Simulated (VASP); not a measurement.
# Driving VASP from ASE on CdGeAs2, part 3 of 4

Do ASE scripts that read CdGeAs2 from different structure formats give one answer, and do several routes find one equilibrium volume? All runs use PBEsol. Left out of this account: 1 further run (fields: a reference on another mesh). The start is a computed cell from the Materials Project.

VASP 6.6.1; PBEsol; plane waves and PAW (Cd, Ge_d, As).

So far. Step 2 (Total energy, forces and stress (PBEsol, through ASE)): The pressure is -0.77 GPa and the largest force 0.166 eV/Å, so the cell is not at a minimum at these settings. Step 3 (A single point (PBEsol, through ASE)): The energy lies +0.11 meV an atom from the first script, since this cell and mesh sample the zone at other points.

### Step 4. Relaxing cell and atoms (PBEsol, through ASE)

System of this step: CdGeAs2. It takes space group I-42d (No. 122, tetragonal). Conventional cell: a = 5.978 Å, b = 5.978 Å, c = 11.329 Å, α = 90.00°, β = 90.00°, γ = 90.00°. Nearest to Cd lie 4 As at 2.65 Å. Ge has 4 As at 2.45 Å nearest. Nearest to As lie 2 Ge at 2.45 Å and 2 Cd at 2.65 Å. Farther neighbours are not listed.

Properties are meant for the cell that this level of theory prefers, so cell and atoms are relaxed first (ISIF = 3) until forces and stress are small; EDIFFG sets the threshold.

The input, run.py:

```python
import numpy as np
from ase.calculators.vasp import Vasp
from ase import Atoms

atoms = Atoms(['Cd', 'Cd', 'Ge', 'Ge', 'As', 'As', 'As', 'As'],
              cell=[[-2.98887456, 2.98887456, 5.66429668], [2.98887456, -2.98887456, 5.66429668], [2.98887456, 2.98887456, -5.66429668]],
              scaled_positions=[[0.25, 0.75, 0.5], [0.5, 0.5, 0.0], [0.0, 0.0, 0.0], [0.75, 0.25, 0.5], [0.875, 0.34621757, 0.97121757], [0.65378243, 0.625, 0.52878243], [0.375, 0.90378243, 0.02878243], [0.09621757, 0.125, 0.47121757]],
              pbc=True)

calc = Vasp(
    xc='pbesol',
    pp='PBE',
    prec='Accurate',
    encut=410,
    ediff=1e-06,
    nelm=100,
    ismear=-1,
    sigma=0.05,
    lreal=False,
    algo='Normal',
    nbands=44,
    lorbit=11,
    lwave=False,
    lcharg=False,
    kpar=8,
    ibrion=2,
    nsw=60,
    isif=3,
    ediffg=-0.01,
    pp_version='64',
    setups={'Cd': '', 'Ge': '_d', 'As': ''},
    kpts=(7, 7, 7),
    gamma=True,
    txt='vasp.out',
)
atoms.calc = calc

print("energy (eV):", round(atoms.get_potential_energy(), 6))
print("Fermi level (eV):", round(calc.get_fermi_level(), 4))
print("forces (eV/A):")
print(np.round(atoms.get_forces(), 4))
print("stress (GPa, Voigt, tension positive):", np.round(atoms.get_stress() * 160.21766, 3))
print("cell (A, degrees):", np.round(atoms.cell.cellpar(), 4))
print("volume (A^3):", round(atoms.get_volume(), 4))
print("positions:")
print(np.round(atoms.get_scaled_positions(), 5))
```

Potentials, in the order of the species: Cd, Ge_d and As (PBE family, release 64).

The run is started by

```console
export ASE_VASP_COMMAND="mpirun -np 8 vasp_std"
python run.py
```

Output:

```text
energy (eV): -33.130585
Fermi level (eV): 3.0304
forces (eV/A):
[[ 0.     0.     0.   ]
 [ 0.     0.     0.   ]
 [ 0.     0.     0.   ]
 [ 0.     0.    -0.   ]
 [-0.002 -0.     0.   ]
 [ 0.     0.002  0.   ]
 [ 0.002  0.     0.   ]
 [-0.    -0.002  0.   ]]
stress (GPa, Voigt, tension positive): [ 0.023  0.023 -0.041  0.    -0.    -0.   ]
cell (A, degrees): [  7.0401   7.0401   7.0401 130.0317 130.0317  73.3561]
volume (A^3): 199.6899
positions:
[[0.25    0.75    0.5    ]
 [0.5     0.5     0.     ]
 [0.      0.      0.     ]
 [0.75    0.25    0.5    ]
 [0.875   0.34946 0.97446]
 [0.65054 0.625   0.52554]
 [0.375   0.90054 0.02554]
 [0.09946 0.125   0.47446]]
```

Run time: 4.4 min. Hardware: 8 MPI ranks of AMD EPYC 7R43, shared host; peak memory 3.9 GiB.

ASE turned this into the INCAR:

```
ENCUT = 410.000000
SIGMA = 0.050000
EDIFF = 1.00e-06
EDIFFG = -1.00e-02
ALGO = Normal
GGA = PS
PREC = Accurate
IBRION = 2
ISIF = 3
ISMEAR = -1
KPAR = 8
LORBIT = 11
NBANDS = 44
NELM = 100
NSW = 60
LCHARG = .FALSE.
LWAVE = .FALSE.
LREAL = .FALSE.
```

ASE turned this into the KPOINTS:

```
KPOINTS created by Atomic Simulation Environment
0
Gamma
7 7 7
0 0 0
```

VASP's own log, vasp.out:

```text
[banner, memory and clock lines left out]
running    8 mpi-ranks, on    1 nodes
 distrk:  each k-point on    1 cores,    8 groups
 distr:  one band on    1 cores,    1 groups

 POSCAR found type information on POSCAR CdGeAs
 POSCAR found :  3 types and       8 ions
 [... a notice as in an earlier step ...]

 [... a notice as in an earlier step ...]

 LDA part: xc-table for (Slater+PW92), standard interpolation
 POSCAR, INCAR and KPOINTS ok, starting setup
 FFT: planning ... GRIDC
 FFT: planning ... GRID_SOFT
 FFT: planning ... GRID
 WAVECAR not read
 entering main loop
       N       E                     dE             d eps       ncg     rms          rms(c)
[... 15 cycles as in an earlier step ...]
   1 F= -.33117827E+02 E0= -.33117402E+02  d E =-.331178E+02
 curvature:   0.00 expect dE= 0.000E+00 dE for cont linesearch  0.000E+00
 trial: gam= 0.00000 g(F)=  0.530E-02 g(S)=  0.172E-01 ort = 0.000E+00 (trialstep = 0.100E+01)
 search vector abs. value=  0.226E-01
 bond charge predicted
       N       E                     dE             d eps       ncg     rms          rms(c)
DAV:   1    -0.333309679656E+02   -0.21314E+00   -0.37954E+00  4216   0.197E+01    0.294E+00
DAV:   2    -0.331637354858E+02    0.16723E+00   -0.42042E-01  4100   0.733E+00    0.121E+00
DAV:   3    -0.331343915686E+02    0.29344E-01   -0.59881E-02  4164   0.214E+00    0.827E-01
DAV:   4    -0.331282250901E+02    0.61665E-02   -0.11792E-02  3992   0.786E-01    0.201E-01
DAV:   5    -0.331277887696E+02    0.43632E-03   -0.31510E-03  4020   0.540E-01    0.994E-02
DAV:   6    -0.331277919685E+02   -0.31989E-05   -0.53275E-04  4100   0.158E-01    0.270E-02
DAV:   7    -0.331277771392E+02    0.14829E-04   -0.39255E-05  3916   0.501E-02    0.158E-02
DAV:   8    -0.331277763279E+02    0.81131E-06   -0.12858E-05  3656   0.194E-02    0.456E-03
DAV:   9    -0.331277763547E+02   -0.26832E-07   -0.11154E-06  2128   0.667E-03
   2 F= -.33127776E+02 E0= -.33127365E+02  d E =-.994917E-02
[...]
3 F= -.33127938E+02 E0= -.33127526E+02  d E =-.101109E-01
[...]
4 F= -.33130334E+02 E0= -.33129927E+02  d E =-.239627E-02
[...]
5 F= -.33130932E+02 E0= -.33130529E+02  d E =-.299444E-02
[...]
6 F= -.33130932E+02 E0= -.33130529E+02  d E =-.299438E-02
 curvature:  -1.03 expect dE=-0.645E-04 dE for cont linesearch -0.379E-06
 ZBRENT: bracketing found
 ZBRENT: accuracy reached
 trial: gam= 0.02068 g(F)=  0.159E-05 g(S)=  0.611E-04 ort =-0.380E-04 (trialstep = 0.114E+01)
 search vector abs. value=  0.628E-04
 bond charge predicted
       N       E                     dE             d eps       ncg     rms          rms(c)
DAV:   1    -0.331311590263E+02   -0.22634E-03   -0.69027E-03  3888   0.509E-01    0.870E-02
DAV:   2    -0.331310480499E+02    0.11098E-03   -0.20783E-04  4452   0.152E-01    0.498E-02
DAV:   3    -0.331309941369E+02    0.53913E-04   -0.51459E-05  4784   0.635E-02    0.165E-02
DAV:   4    -0.331309910296E+02    0.31073E-05   -0.13307E-05  4256   0.280E-02    0.463E-03
DAV:   5    -0.331309910715E+02   -0.41951E-07   -0.16415E-06  2540   0.117E-02
   7 F= -.33130991E+02 E0= -.33130585E+02  d E =-.586462E-04
 trial-energy change:   -0.000059  1 .order   -0.000058   -0.000071   -0.000045
 step:   3.1363(harm=  3.1363)  dis= 0.00001  next Energy=   -33.131030 (dE=-0.971E-04)
 reached required accuracy - stopping structural energy minimisation
```

OUTCAR, selected parts (step 4):

```text
 Found     40 irreducible k-points:

   NELECT =      72.0000    total number of electrons

 E-fermi :   3.0304

 k-point     1 :       0.0000    0.0000    0.0000
  band No.  band energies     occupation
    ...
     33       0.7342      2.00000
     34       2.7293      1.99517
     35       2.8195      1.97098
     36       2.8195      1.97098
     37       3.0400      0.90398
     38       4.1664      0.00000
     39       4.5945      0.00000
     40       5.8100      0.00000
     41       5.8100      0.00000
     42       6.1902      0.00000
    ...

 k-point     2 :       0.1429    0.0000   -0.0000
  band No.  band energies     occupation
    ...
     32       0.7126      2.00000
     33       0.8437      2.00000
     34       1.5513      2.00000
     35       2.5634      1.99982
     36       2.8772      1.91077
     37       3.8497      0.00000
     38       4.4932      0.00000
     39       4.9228      0.00000
     40       5.5740      0.00000
     41       5.8886      0.00000
    ...

  Total       -0.0292320     -0.0292320      0.0510856      0.0000000     -0.0000000      0.0000000
  in kB       -0.2345382     -0.2345382      0.4098766      0.0000000     -0.0000000      0.0000000
  external PRESSURE =      -0.0197333 kB  Pullay stress =       0.0000000 kB

  energy-cutoff  :      410.00
  volume of cell :      199.69
      direct lattice vectors                 reciprocal lattice vectors
    -2.973513837  2.973513837  5.646198798     0.000000000  0.168151227  0.088555153
     2.973513837 -2.973513837  5.646198798     0.168151227  0.000000000  0.088555153
     2.973513837  2.973513837 -5.646198798     0.168151227  0.168151227  0.000000000

 POSITION                                       TOTAL-FORCE (eV/Angst)
 -----------------------------------------------------------------------------------
      2.97351      0.00000      2.82310         0.000000      0.000000      0.000000
      0.00000      0.00000      5.64620         0.000000      0.000000      0.000000
      0.00000      0.00000     -0.00000         0.000000      0.000000      0.000000
      0.00000      2.97351      2.82310         0.000000      0.000000     -0.000000
      1.33485      4.46027      1.41155        -0.001971     -0.000000      0.000000
      1.48676      1.63867      4.23465         0.000000      0.001971      0.000000
      1.63867     -1.48676      7.05775         0.001971      0.000000      0.000000
      1.48676      1.33485     -1.41155        -0.000000     -0.001971      0.000000
 -----------------------------------------------------------------------------------
    total drift:                               -0.000007     -0.000007     -0.000001

  FREE ENERGIE OF THE ION-ELECTRON SYSTEM (eV)
  ---------------------------------------------------
  free  energy   TOTEN  =       -33.1309910715 eV

  energy  without entropy=      -33.1301779810  energy(sigma->0) =      -33.13058453

 reached required accuracy - stopping structural energy minimisation

 total charge
# of ion       s       p       d       tot
------------------------------------------
    1        0.500   0.368   9.505  10.373
    2        0.500   0.368   9.505  10.373
    3        1.129   1.152  10.056  12.338
    4        1.129   1.152  10.056  12.338
    5        1.234   1.524   0.032   2.790
    6        1.234   1.524   0.032   2.790
    7        1.234   1.524   0.032   2.790
    8        1.234   1.524   0.032   2.790
--------------------------------------------------
tot          8.192   9.137  39.250  56.579

[... 8 parts as in an earlier step ...]

[... 5 further parts left out ...]
```

The run keeps the 8 symmetry operations of its start, so it cannot find a distortion of lower symmetry.

The steps of the relaxation:

```
step  energy less that of the first step (eV)  largest force (eV/Å)  pressure (GPa)  volume (Å³)
   1                                   0.0000                0.1658           -0.77       202.41
   2                                  -0.0099                0.1088            0.29       198.85
   3                                  -0.0101                0.1154            0.17       199.24
   4                                  -0.0125                0.0506            0.07       199.46
   5                                  -0.0131                0.0007            0.01       199.64
   6                                  -0.0131                0.0029            0.01       199.65
   7                                  -0.0132                0.0020            0.00       199.69
```

```
conventional cell, symmetrised  before   after  change
                         a (Å)   5.978   5.947  -0.5 %
                         b (Å)   5.978   5.947  -0.5 %
                         c (Å)  11.329  11.292  -0.3 %
              volume (Å³/atom)   25.30   24.96  -1.3 %
```

The atoms that moved most (Å, as changes of fractional coordinates times the final cell):

```
atom      dx      dy     dz  length
 As6   0.000  -0.019  0.000   0.019
 As5   0.019   0.000  0.000   0.019
 As7  -0.019   0.000  0.000   0.019
 As8   0.000   0.019  0.000   0.019
```

Final coordinates:

```cif
data_structure
_symmetry_space_group_name_H-M 'P 1'
_symmetry_Int_Tables_number 1
_cell_length_a 7.0401
_cell_length_b 7.0401
_cell_length_c 7.0401
_cell_angle_alpha 130.032
_cell_angle_beta 130.032
_cell_angle_gamma 73.356
_cell_volume 199.69
loop_
_atom_site_label
_atom_site_type_symbol
_atom_site_fract_x
_atom_site_fract_y
_atom_site_fract_z
_atom_site_occupancy
Cd1 Cd 0.25000 0.75000 0.50000 1
Cd2 Cd 0.50000 0.50000 0.00000 1
Ge3 Ge 0.00000 0.00000 0.00000 1
Ge4 Ge 0.75000 0.25000 0.50000 1
As5 As 0.87500 0.34946 0.97446 1
As6 As 0.65054 0.62500 0.52554 1
As7 As 0.37500 0.90054 0.02554 1
As8 As 0.09946 0.12500 0.47446 1
```

This step gave:

```
electrons                       : 72
bands                           : 44
irreducible k-points            : 40
free energy (TOTEN)             : -33.13 eV
energy at zero smearing         : -33.13 eV
Fermi energy                    : 3.030 eV
pressure                        : -0.001973 GPa
valence top at k                : 0.1429, 0, 0
SCF cycles over all ionic steps : 50
gap on the k-mesh               : 0.1628 eV
least direct gap on the k-mesh  : 0.2205 eV
```

It ends with a largest force of 0.002 eV/Å and a pressure of 0.00 GPa.

### Step 5. Equation of state by an ASE loop (PBEsol)

An ASE loop scales the volume and fits the energies, which gives the bulk modulus from energies alone.

The input, run.py:

```python
import numpy as np
from ase.calculators.vasp import Vasp
from ase.io import read
from ase.eos import EquationOfState
from ase.units import GPa

atoms = read('structure.vasp')

calc = Vasp(
    xc='pbesol',
    pp='PBE',
    prec='Accurate',
    encut=410,
    ediff=1e-06,
    nelm=100,
    ismear=-1,
    sigma=0.05,
    lreal=False,
    algo='Normal',
    nbands=44,
    lorbit=11,
    lwave=False,
    lcharg=False,
    kpar=8,
    isif=2,
    pp_version='64',
    setups={'Cd': '', 'Ge': '_d', 'As': ''},
    kpts=(7, 7, 7),
    gamma=True,
    txt='vasp.out',
)
atoms.calc = calc

cell, volumes, energies = atoms.get_cell(), [], []
for x in [0.94, 0.96, 0.98, 1.0, 1.02, 1.04, 1.06]:
    atoms.set_cell(cell * x ** (1 / 3), scale_atoms=True)
    volumes.append(atoms.get_volume())
    energies.append(atoms.get_potential_energy())
    print(f"{x:.2f}  V = {volumes[-1]:.4f} A^3  E = {energies[-1]:.6f} eV")
v0, e0, b0 = EquationOfState(volumes, energies, eos="birchmurnaghan").fit()
print(f"V0 = {v0:.4f} A^3  E0 = {e0:.6f} eV  B0 = {b0 / GPa:.2f} GPa")
```

The input, structure.vasp:

```
CdGeAs2
1.0
   -2.9888745628      2.9888745628      5.6642966801
    2.9888745628     -2.9888745628      5.6642966801
    2.9888745628      2.9888745628     -5.6642966801
Cd Ge As
2 2 4
Direct
    0.2500000000      0.7500000000      0.5000000000
    0.5000000000      0.5000000000      0.0000000000
    0.0000000000      0.0000000000      0.0000000000
    0.7500000000      0.2500000000      0.5000000000
    0.8750000000      0.3462175700      0.9712175700
    0.6537824300      0.6250000000      0.5287824300
    0.3750000000      0.9037824300      0.0287824300
    0.0962175700      0.1250000000      0.4712175700
```

Output:

```text
0.94  V = 190.2608 A^3  E = -33.005977 eV
0.96  V = 194.3089 A^3  E = -33.078938 eV
0.98  V = 198.3570 A^3  E = -33.114694 eV
1.00  V = 202.4051 A^3  E = -33.117402 eV
1.02  V = 206.4532 A^3  E = -33.090543 eV
1.04  V = 210.5013 A^3  E = -33.037340 eV
1.06  V = 214.5494 A^3  E = -32.960875 eV
V0 = 200.7067 A^3  E0 = -33.120048 eV  B0 = 60.70 GPa
```

The job ended after 9.7 min (8 MPI ranks; peak memory 3.8 GiB).

The INCAR that ASE wrote:

```
ENCUT = 410.000000
SIGMA = 0.050000
EDIFF = 1.00e-06
ALGO = Normal
GGA = PS
PREC = Accurate
ISIF = 2
ISMEAR = -1
KPAR = 8
LORBIT = 11
NBANDS = 44
NELM = 100
LCHARG = .FALSE.
LWAVE = .FALSE.
LREAL = .FALSE.
```

The KPOINTS that ASE wrote:

```
KPOINTS created by Atomic Simulation Environment
0
Gamma
7 7 7
0 0 0
```

vasp.out (the last of its runs):

```text
[banner, memory and clock lines left out]
running    8 mpi-ranks, on    1 nodes
 distrk:  each k-point on    1 cores,    8 groups
 distr:  one band on    1 cores,    1 groups

 POSCAR found type information on POSCAR CdGeAs
 POSCAR found :  3 types and       8 ions
 [... a notice as in an earlier step ...]

 [... a notice as in an earlier step ...]

 LDA part: xc-table for (Slater+PW92), standard interpolation
 POSCAR, INCAR and KPOINTS ok, starting setup
 FFT: planning ... GRIDC
 FFT: planning ... GRID_SOFT
 FFT: planning ... GRID
 WAVECAR not read
 WARNING: random wavefunctions but no delay for mixing, default for NELMDL
 entering main loop
       N       E                     dE             d eps       ncg     rms          rms(c)
DAV:   1     0.621675726386E+03    0.62168E+03   -0.29106E+04  4420   0.228E+03
DAV:   2     0.612878240029E+02   -0.56039E+03   -0.54389E+03  3568   0.698E+02
DAV:   3    -0.288097136138E+02   -0.90098E+02   -0.88639E+02  4084   0.164E+02
DAV:   4    -0.337832001788E+02   -0.49735E+01   -0.49555E+01  4120   0.452E+01
DAV:   5    -0.338932751724E+02   -0.11007E+00   -0.10998E+00  4176   0.679E+00    0.748E+00
DAV:   6    -0.330582949134E+02    0.83498E+00   -0.18727E+00  4076   0.110E+01    0.587E+00
DAV:   7    -0.329716158932E+02    0.86679E-01   -0.67968E-01  4216   0.341E+00    0.254E+00
DAV:   8    -0.329624931940E+02    0.91227E-02   -0.86211E-02  4076   0.231E+00    0.487E-01
DAV:   9    -0.329614984855E+02    0.99471E-03   -0.15416E-02  4072   0.118E+00    0.110E-01
DAV:  10    -0.329612522454E+02    0.24624E-03   -0.18750E-03  3880   0.375E-01    0.502E-02
DAV:  11    -0.329613500802E+02   -0.97835E-04   -0.61438E-04  4248   0.123E-01    0.282E-02
DAV:  12    -0.329613332510E+02    0.16829E-04   -0.14294E-04  3488   0.824E-02    0.143E-02
DAV:  13    -0.329613374192E+02   -0.41682E-05   -0.12354E-05  3508   0.277E-02    0.633E-03
DAV:  14    -0.329613357954E+02    0.16238E-05   -0.52765E-06  3788   0.186E-02    0.858E-04
DAV:  15    -0.329613358004E+02   -0.50113E-08   -0.11468E-06  2388   0.452E-03
   1 F= -.32961336E+02 E0= -.32960875E+02  d E =-.921857E-03
```

OUTCAR, selected parts (step 5):

```text
   ENCUT  =  410.0 eV  30.13 Ry    5.49 a.u.  11.90 11.90 11.90*2*pi/ulx,y,z

   NELECT =      72.0000    total number of electrons

 E-fermi :   2.4300

 k-point     1 :       0.0000    0.0000    0.0000
  band No.  band energies     occupation
    ...
     33       0.3850      2.00000
     34       1.7747      2.00000
     35       2.2158      1.97280
     36       2.2158      1.97280
     37       2.4241      1.05911
     38       3.6908      0.00000
     39       3.9986      0.00000
     40       5.1485      0.00000
     41       5.1485      0.00000
     42       5.6154      0.00000
    ...

  Total       -5.0714118     -5.0714118     -4.7836890      0.0000000     -0.0000000      0.0000000
  in kB      -37.8714759    -37.8714759    -35.7228658      0.0000000     -0.0000000      0.0000000
  external PRESSURE =     -37.1552725 kB  Pullay stress =       0.0000000 kB

 POSITION                                       TOTAL-FORCE (eV/Angst)
 -----------------------------------------------------------------------------------
      3.04749      0.00000      2.88769        -0.000000      0.000000      0.000000
      0.00000      0.00000      5.77539        -0.000000      0.000000      0.000000
      0.00000      0.00000      0.00000        -0.000000      0.000000     -0.000000
      0.00000      3.04749      2.88769        -0.000000      0.000000      0.000000
      1.34832      4.57124      1.44385         0.104037      0.000000     -0.000000
      1.52375      1.69918      4.33154        -0.000000     -0.104037     -0.000000
      1.69918     -1.52375      7.21924        -0.104037      0.000000     -0.000000
      1.52375      1.34832     -1.44385        -0.000000      0.104037     -0.000000
 -----------------------------------------------------------------------------------
    total drift:                                0.000002      0.000002      0.000006

  FREE ENERGIE OF THE ION-ELECTRON SYSTEM (eV)
  ---------------------------------------------------
  free  energy   TOTEN  =       -32.9613358004 eV

  energy  without entropy=      -32.9604139436  energy(sigma->0) =      -32.96087487

[... 4 parts as in an earlier step ...]

[... 12 further parts left out ...]
```

Numbers from this step:

- bulk modulus: 60.7 GPa
- equilibrium volume of the fit: 25.09 Å³/atom

The fitted volume lies +0.51 % from the relaxed one.

(Continued in part 4 of 4.)

[Lines on the potential files, build, host, timing and source positions are cut from VASP's logs without a mark.]

[Logs are printed without paths, hosts, clocks, repeated set-up lines and the standing remarks that a program may print on its own settings, such as how far it seeks lower states.]

[Hosts, paths, dates, database ids (printed as entryN), source tags and the programs' standing remarks are cut or masked in the printed files.]

[A measured line is paired with the nearest computed mode of its activity, which favours agreement.]

[In band tables of VASP the shares of atoms and orbitals are scaled to a sum of 1 inside the atoms' spheres.]
